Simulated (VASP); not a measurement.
# SrAl2H2 (C2/m) in VASP: further runs, part 2 of 2

VASP 6.6.1.

**3. Single point, PBEsol (strain -0.0750 x Voigt [0, 1, 0, 0, 0, 0])**

File INCAR:

```
PREC     = Accurate       # precision mode
ENCUT    = 520            # plane-wave cutoff, eV
EDIFF    = 1E-6           # SCF threshold, eV
ISMEAR   = 0              # smearing method
SIGMA    = 0.15           # smearing width, eV
LREAL    = F              # projectors in reciprocal space
LASPH    = T              # aspherical terms in the spheres
NELM     = 80             # most SCF steps
ALGO     = Normal         # electronic algorithm
ISIF     = 2              # what is computed and relaxed
LWAVE    = F              # write WAVECAR
LCHARG   = F              # write CHGCAR
GGA      = PS             # functional
NBANDS   = 17             # bands
```

File KPOINTS:

```
regular mesh
0
Gamma
  12 12 10
```

File POSCAR:

```
SrAl2H2
1.0
    4.5252979390      0.0000000000      0.0000000000
   -2.2626489695      3.6250962517      0.0000000000
    0.0000000000      0.0000000000      4.7214000000
Sr Al H
1 2 2
Direct
    0.0000000000      0.0000000000      0.0000000000
    0.3333333333      0.6666666667      0.4589000000
    0.6666666667      0.3333333333      0.5411000000
    0.3333333333      0.6666666667      0.0976000000
    0.6666666667      0.3333333333      0.9024000000
```

Potentials or basis: VASP PAW PBE potentials, release 64 (Sr_sv, Al, H).

Started as:

```bash
> cat potpaw_PBE.64/Sr_sv/POTCAR potpaw_PBE.64/Al/POTCAR potpaw_PBE.64/H/POTCAR > POTCAR
> mpirun -np 1 vasp_std > vasp.out
```

OUTCAR:

```text
PREC = Accurate
   ENCUT = 520
   EDIFF = 1E-6
   ISMEAR = 0
   LREAL = F
   LASPH = T
   NELM = 80
   ISIF = 2
   GGA = PS

 ion  position               nearest neighbor table
   1  0.000  0.000  0.000-   4 2.46   5 2.46   5 2.61   4 2.61   5 2.61   4 2.61   2 3.25   3 3.25
                             3 3.36   2 3.36   2 3.36   3 3.36   2 3.52   3 3.52   2 3.62   3 3.62
   2  0.333  0.667  0.459-   4 1.71   3 2.45   3 2.59   3 2.59   1 3.25   1 3.36   1 3.36   1 3.52
                             1 3.62   1 3.62
   3  0.667  0.333  0.541-   5 1.71   2 2.45   2 2.59   2 2.59   1 3.25   1 3.36   1 3.36   1 3.52
                             1 3.62   1 3.62
   4  0.333  0.667  0.098-   2 1.71   1 2.46   1 2.61   1 2.61
   5  0.667  0.333  0.902-   3 1.71   1 2.46   1 2.61   1 2.61

  Warning from LATTYP: Monoclinic adjustment (A1->A3, A2->A1, A3->A2)!
  LATTYP: Found a base centered orthorhombic cell.
 ALAT       =     4.5252979390
 B/A-ratio  =     1.6021469970
 C/A-ratio  =     1.0433346188

  Lattice vectors:

 A1 = (   2.2626489695,  -3.6250962517,   0.0000000000)
 A2 = (   2.2626489695,   3.6250962517,   0.0000000000)
 A3 = (   0.0000000000,   0.0000000000,   4.7214000000)

Analysis of symmetry for initial positions (statically):
=====================================================================
 Subroutine PRICEL returns:
 Original cell was already a primitive cell.

 Routine SETGRP: Setting up the symmetry group for a
 base centered orthorhombic supercell.

 Subroutine GETGRP returns: Found  4 space group operations
 (whereof  4 operations were pure point group operations)
 out of a pool of  8 trial point group operations.

The static configuration has the point symmetry C_2h.

Analysis of symmetry for dynamics (positions and initial velocities):
=====================================================================
 Subroutine PRICEL returns:
 Original cell was already a primitive cell.

 Routine SETGRP: Setting up the symmetry group for a
 base centered orthorhombic supercell.

 Subroutine GETGRP returns: Found  4 space group operations
 (whereof  4 operations were pure point group operations)
 out of a pool of  8 trial point group operations.

The dynamic configuration has the point symmetry C_2h.

 Subroutine INISYM returns: Found  4 space group operations
 (whereof  4 operations are pure point group operations),
 and found     1 'primitive' translations

----------------------------------------------------------------------------------------

                                     Primitive cell

  volume of cell :      77.4529

  direct lattice vectors                    reciprocal lattice vectors
     4.525297939  0.000000000  0.000000000     0.220979925  0.137927372  0.000000000
    -2.262648969  3.625096252  0.000000000     0.000000000  0.275854744  0.000000000
     0.000000000  0.000000000  4.721400000     0.000000000  0.000000000  0.211801584

  length of vectors
     4.525297939  4.273277804  4.721400000     0.260492010  0.275854744  0.211801584

  position of ions in fractional coordinates (direct lattice)
     0.000000000  0.000000000  0.000000000
     0.333333333  0.666666667  0.458900000
     0.666666667  0.333333333  0.541100000
     0.333333333  0.666666667  0.097600000
     0.666666667  0.333333333  0.902400000

[... 39 lines left out ...]
  0.250000  0.000000  0.000000      4.000000
  0.333333 -0.000000  0.000000      4.000000
  0.416667  0.000000  0.000000      4.000000
[... 16 lines left out ...]
  0.333333  0.166667  0.000000      4.000000
  0.416667  0.166667  0.000000      4.000000
 [... further k-points ...]
   k-points           NKPTS =    398   k-points in BZ     NKDIM =    398   number of bands    NBANDS=     17
   number of dos      NEDOS =    301   number of ions     NIONS =      5
   total plane-waves  NPLWV =  41472
   dimension x,y,z NGX =    36 NGY =   32 NGZ =   36
   dimension x,y,z NGXF=    72 NGYF=   64 NGZF=   72
   ions per type =               1   2   2
   NGX,Y,Z   is equivalent  to a cutoff of  13.23, 12.45, 12.68 a.u.
   NGXF,Y,Z  is equivalent  to a cutoff of  26.45, 24.90, 25.35 a.u.
 SYSTEM =  unknown system
   PREC   = accura    normal or accurate (medium, high low for compatibility)
   ISTART =      0    job   : 0-new  1-cont  2-samecut
   ICHARG =      2    charge: 1-file 2-atom 10-const
   ISPIN  =      1    spin polarized calculation?
   LNONCOLLINEAR =      F non collinear calculations
   LSORBIT =      F    spin-orbit coupling
   LASPH  =      T    aspherical Exc in radial PAW
   ENCUT  =  520.0 eV  38.22 Ry    6.18 a.u.   8.41  7.95  8.78*2*pi/ulx,y,z
   NELM   =     80;   NELMIN=  2; NELMDL= -5     # of ELM steps
   EDIFF  = 0.1E-05   stopping-criterion for ELM
   LREAL  =      F    real-space projection
   EDIFFG = 0.1E-04   stopping-criterion for IOM
   NSW    =      0    number of steps for IOM
   IBRION =     -1    ionic relax: 0-MD 1-quasi-New 2-CG
   NFREE  =      0    steps in history (QN), initial steepest desc. (CG)
   ISIF   =      2    stress and relaxation
   ISYM   =      2    0-nonsym 1-usesym 2-fastsym
   POTIM  = 0.5000    time-step for ionic-motion
   TEBEG  =    0.0;   TEEND  =   0.0 temperature during run
   PSTRESS=    0.0 pullay stress
   NELECT =      18.0000    total number of electrons
   NUPDOWN=      -1.0000    fix difference up-down
   EMIN   =  10.00;   EMAX   =-10.00  energy-range for DOS
   EFERMI =   0.00;   METHOD = LEGACY
   ISMEAR =     0;   SIGMA  =   0.15  broadening in eV -4-tet -1-fermi 0-gaus
   EFERMI_NEDOS =   21; number of points for ismear=-14 and -15
   IALGO  =     38    algorithm
   IMIX   =      4    mixing-type and parameters
     AMIX     =   0.40;   BMIX     =  1.00
     AMIX_MAG =   1.60;   BMIX_MAG =  1.00
  volume/ion in A,a.u.               =      15.49       104.54
  Fermi-wavevector in a.u.,A,eV,Ry     =   1.006514  1.902036 13.783660  1.013070
  Thomas-Fermi vector in A             =   2.139261
   LORBIT       =      0    0 simple, 1 ext, 2 COOP (PROOUT), +10 PAW based schemes
   GGA     = PS    functional components
   LHFCALC =     F    Hartree Fock is set to
   AEXX    =    0.0000 exact exchange contribution
   IVDW    =     0    specifies the selected vdW correction
   LEPSILON=     F    determine dielectric tensor
   LRPA    =     F    only Hartree local field effects (RPA)
 non-spin polarized calculation
 Gauss-broadening in eV      SIGMA  =   0.15
  energy-cutoff  :      520.00
  volume of cell :       77.45
 maximum number of plane-waves:      2116
 NGX is ok and might be reduce to    36
   NGX = 17   NGY = 15   NGZ = 17

 number of electron      17.9999999 magnetization

 Free energy of the ion-electron system (eV)
  ---------------------------------------------------
  ext. energy  EPLUGINS =         0.00000000
  ---------------------------------------------------
  free energy    TOTEN  =       -17.98983966 eV

  energy without entropy =      -17.98525852  energy(sigma->0) =      -17.98754909

 E-fermi :   4.4485     XC(G=0):  -9.4916

 val. band max:        4.4401272792   @ k =  -0.0833   0.0000   0.3000
 cond. band min:       4.4601229053   @ k =   0.0000   0.0000   0.2000
 fundamental gap:      0.0199956261
 Fermi energy:         4.4485431888

 k-point     1 :       0.0000    0.0000    0.0000
  band No.  band energies     occupation
      1     -30.8767      2.00000
      2     -12.9841      2.00000
      3     -12.9081      2.00000
      4     -12.8904      2.00000
      5      -4.5818      2.00000
      6       0.2988      2.00000
[... 457 lines left out ...]
      4     -12.9490      2.00000
      5      -2.4971      2.00000
      6      -1.8497      2.00000
[... 9 lines left out ...]
     16      11.1168      0.00000
     17      11.8602      0.00000

 [... further k-points ...]

------------------------ aborting loop because EDIFF is reached ----------------------------------------

  FORCE on cell =-STRESS in cart. coord.  units (eV):
  Direction    XX          YY          ZZ          XY          YZ          ZX
  --------------------------------------------------------------------------------------
  -------------------------------------------------------------------------------------
  Total        0.2552905      4.9735491      0.2182999      0.0000000      0.6341486      0.0000000
  in kB        5.2808981    102.8820195      4.5157157      0.0000000     13.1178941      0.0000000
  external PRESSURE =      37.5595444 kB  Pullay stress =       0.0000000 kB

 VOLUME and BASIS-vectors are now :
 -----------------------------------------------------------------------------
  energy-cutoff  :      520.00
  volume of cell :       77.45
      direct lattice vectors                 reciprocal lattice vectors
     4.525297939  0.000000000  0.000000000     0.220979925  0.137927372  0.000000000
    -2.262648969  3.625096252  0.000000000     0.000000000  0.275854744  0.000000000
     0.000000000  0.000000000  4.721400000     0.000000000  0.000000000  0.211801584

 POSITION                                       TOTAL-FORCE (eV/Angst)
 -----------------------------------------------------------------------------------
      0.00000      0.00000      0.00000        -0.000000      0.000000      0.000000
     -0.00000      2.41673      2.16665         0.000000     -0.571095      0.086015
      2.26265      1.20837      2.55475        -0.000000      0.571095     -0.086015
     -0.00000      2.41673      0.46081         0.000000      0.048476     -0.073290
      2.26265      1.20837      4.26059        -0.000000     -0.048476      0.073290
 -----------------------------------------------------------------------------------
    total drift:                               -0.000000      0.000000     -0.000000

  FREE ENERGIE OF THE ION-ELECTRON SYSTEM (eV)
  ---------------------------------------------------
  free  energy   TOTEN  =       -17.9898396584 eV

  energy  without entropy=      -17.9852585204  energy(sigma->0) =      -17.98754909
```

Wall time 12 min (1 thread of Intel Xeon 8259CL, shared host); peak memory 0.63 GiB.

What came out:

```
Free energy            : -17.9898 eV
Pressure               : 3.8 GPa
Largest force          : 0.578 eV/Å
Band gap on the k mesh : zero (bands 9 and 10 overlap by 1.13 eV)
```

Forces on the atoms (eV/Å):
```
Sr   0.000  0.000  0.000
Al   0.000 -0.571  0.086
Al   0.000  0.571 -0.086
H    0.000  0.048 -0.073
H    0.000 -0.048  0.073
```

Stress tensor (GPa, compression positive):
```
 0.53  0.00  0.00
 0.00 10.29  1.31
 0.00  1.31  0.45
```

Caveat: the cell differs from its parent crystal (strain -0.0750 x Voigt [0, 1, 0, 0, 0, 0]); the stress differs along the axes, from 0 to 10 GPa; the PAW data sets were made with another functional, which shifts forces and pressure a little.

**4. Single point, PBEsol (strain -0.0500 x Voigt [0, 1, 0, 0, 0, 0])**

File INCAR:

```
SYSTEM = SrAl2H2
PREC = Accurate
ENCUT = 520
EDIFF = 1E-6
ISMEAR = 0
SIGMA = 0.15
LREAL = .FALSE.
LASPH = .TRUE.
NELM = 80
ALGO = Normal
ISIF = 2
LWAVE = .FALSE.
LCHARG = .FALSE.
GGA = PS
NBANDS = 17
```

File KPOINTS:

```
regular mesh
0
G
  12 12 10
  0 0 0
```

Edit POSCAR of step 3 so:

```diff
@@ -3,3 +3,3 @@
     4.5252979390      0.0000000000      0.0000000000
-   -2.2626489695      3.6250962517      0.0000000000
+   -2.2626489695      3.7230718261      0.0000000000
     0.0000000000      0.0000000000      4.7214000000
```

Started as:

```bash
> cat potpaw_PBE.64/Sr_sv/POTCAR potpaw_PBE.64/Al/POTCAR potpaw_PBE.64/H/POTCAR > POTCAR
> mpirun -np 1 vasp_std > vasp.out
```

Wall time 12 min (1 thread of Intel Xeon 8259CL, shared host); peak memory 0.64 GiB.

It converged, with:

```yaml
Free_energy: -18.0941 eV
Pressure: 1.8 GPa
Largest_force: 0.333 eV/Å
Band_gap_on_the_k_mesh: zero (bands 9 and 10 overlap by 0.96 eV)
```

Forces in eV/Å, atoms in the order of the input:
```
Sr   0.000  0.000  0.000
Al   0.000 -0.303  0.137
Al   0.000  0.303 -0.137
H    0.000  0.015 -0.100
H    0.000 -0.015  0.100
```

Stress tensor (GPa, compression positive):
```
-0.15  0.00  0.00
 0.00  5.71  0.71
 0.00  0.71 -0.12
```

Levels at points of the mesh, in eV from the Fermi level:
| k point | band 7 | band 8 | band 9 | band 10 | band 11 | band 12 |
| --- | --- | --- | --- | --- | --- | --- |
| (0.00, 0.00, 0.00) | -3.53 | -0.58 | -0.31 | 0.44 | 2.73 | 3.17 |
| (0.50, 0.00, 0.00) | -2.97 | -1.97 | -0.78 | -0.29 | 2.37 | 2.37 |
| (0.00, 0.50, 0.00) | -2.97 | -1.84 | -1.16 | -0.31 | 1.91 | 2.39 |
| (0.00, 0.00, 0.50) | -2.31 | 0.44 | 0.64 | 1.10 | 1.22 | 1.72 |
| (0.50, 0.00, 0.50) | -4.18 | -3.74 | -1.19 | 1.69 | 2.75 | 4.14 |
| (0.00, 0.50, 0.50) | -4.19 | -3.69 | -1.57 | 1.27 | 2.75 | 3.72 |

Caveat: the cell differs from its parent crystal (strain -0.0500 x Voigt [0, 1, 0, 0, 0, 0]); the stress differs along the axes, from -0 to 6 GPa; the PAW data sets were made with another functional, which shifts forces and pressure a little.

**5. Summary**

| cell | gap on the mesh (eV) | pressure (GPa) | largest force (eV/Å) |
| --- | --- | --- | --- |
| a = 4.525, b = 4.190, c = 4.721 Å, angles 90.0, 90.0, 122.7°, 5 atoms | none | 6.1 | 0.94 |
| a = 4.525, b = 4.273, c = 4.721 Å, angles 90.0, 90.0, 122.0°, 5 atoms | none | 3.8 | 0.58 |
| a = 4.525, b = 4.357, c = 4.721 Å, angles 90.0, 90.0, 121.3°, 5 atoms | none | 1.8 | 0.33 |

Alike in all rows: task single point; level PBEsol; potentials or basis VASP PAW PBE potentials, release 64 (Sr_sv, Al, H); no spin polarisation; k mesh 12 × 12 × 10; cutoff (eV) 520; smearing gaussian 0.15 eV.

Caveats: the PAW data sets were made with another functional, which shifts forces and pressure a little; the stress differs along the axes, from 1 to 16 GPa (at least some runs); the stress differs along the axes, from 0 to 10 GPa (at least some runs); the stress differs along the axes, from -0 to 6 GPa (at least some runs).

Total energies depend on the potentials used, so only differences within one code and one set of settings carry meaning.

The gap in the log of VASP goes by the Fermi energy; the results here count the filled bands.